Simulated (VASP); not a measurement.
Write the native input for VASP 6.6.1 that does the following.

| Quantity | Value |
| --- | --- |
| Task | single point |
| Functional | PBE |
| Potentials or basis | VASP PAW PBE potentials, release 64 (Na_pv, Te) |
| Cutoff | 520 eV |
| k mesh | 6 × 6 × 6 |
| Occupations | gaussian, width 0.02 eV |
| Spin | no spin polarisation |
| Dipole correction | no |
| Further INCAR settings | ALGO = Normal; EDIFF = 1e-06; NBANDS = 17 |

The structure of Na2Te lies in POSCAR:

```
Na2Te
1.0
    0.0000000000      3.8203641294      3.8203641294
    3.8203641294      0.0000000000      3.8203641294
    3.8203641294      3.8203641294      0.0000000000
Na Te
2 1
Direct
    0.2500000000      0.2500000000      0.2500000000
    0.7500000000      0.7500000000      0.7500000000
    0.0000000000      0.0000000000      0.0000000000
```

The cell isn't the ideal one: K replaced by Na, lengths x 0.918, strained and moved within the space group.

These files were run (other wordings do the same):

INCAR

```
SYSTEM = Na2Te
PREC     = Accurate       ! precision mode
ENCUT    = 520            ! plane-wave cutoff, eV
EDIFF    = 1E-6           ! SCF threshold, eV
ISMEAR   = 0              ! smearing method
SIGMA    = 0.02           ! smearing width, eV
LREAL    = .False.        ! projectors in reciprocal space
LASPH    = .True.         ! aspherical terms in the spheres
NELM     = 100            ! most SCF steps
ALGO     = Normal         ! electronic algorithm
ISIF     = 2              ! what is computed and relaxed
LWAVE    = .False.        ! write WAVECAR
LCHARG   = .True.         ! write CHGCAR
GGA      = PE             ! functional
LELF     = .True.         ! ELF
LVHAR    = .True.       
NBANDS   = 17             ! bands
```

KPOINTS

```
Automatic mesh
0
Gamma
  6 6 6
  0 0 0
```

Potentials or basis: VASP PAW PBE potentials, release 64 (Na_pv, Te).

Command:

```sh
$ cat potpaw_PBE.64/Na_pv/POTCAR potpaw_PBE.64/Te/POTCAR > POTCAR
$ mpirun -np 1 vasp_std > vasp.out
```

Results of the run:

- Pressure: -1.8 GPa
- Band gap on the k mesh: 1.73 eV, direct

Caveat: spin-orbit coupling is left out, which moves the levels of the heavy elements.

Run time: 29 s on 1 thread of Intel(R) Xeon(R) 6975P-C (Granite Rapids), with other jobs on the host, peak memory 0.24 GiB.
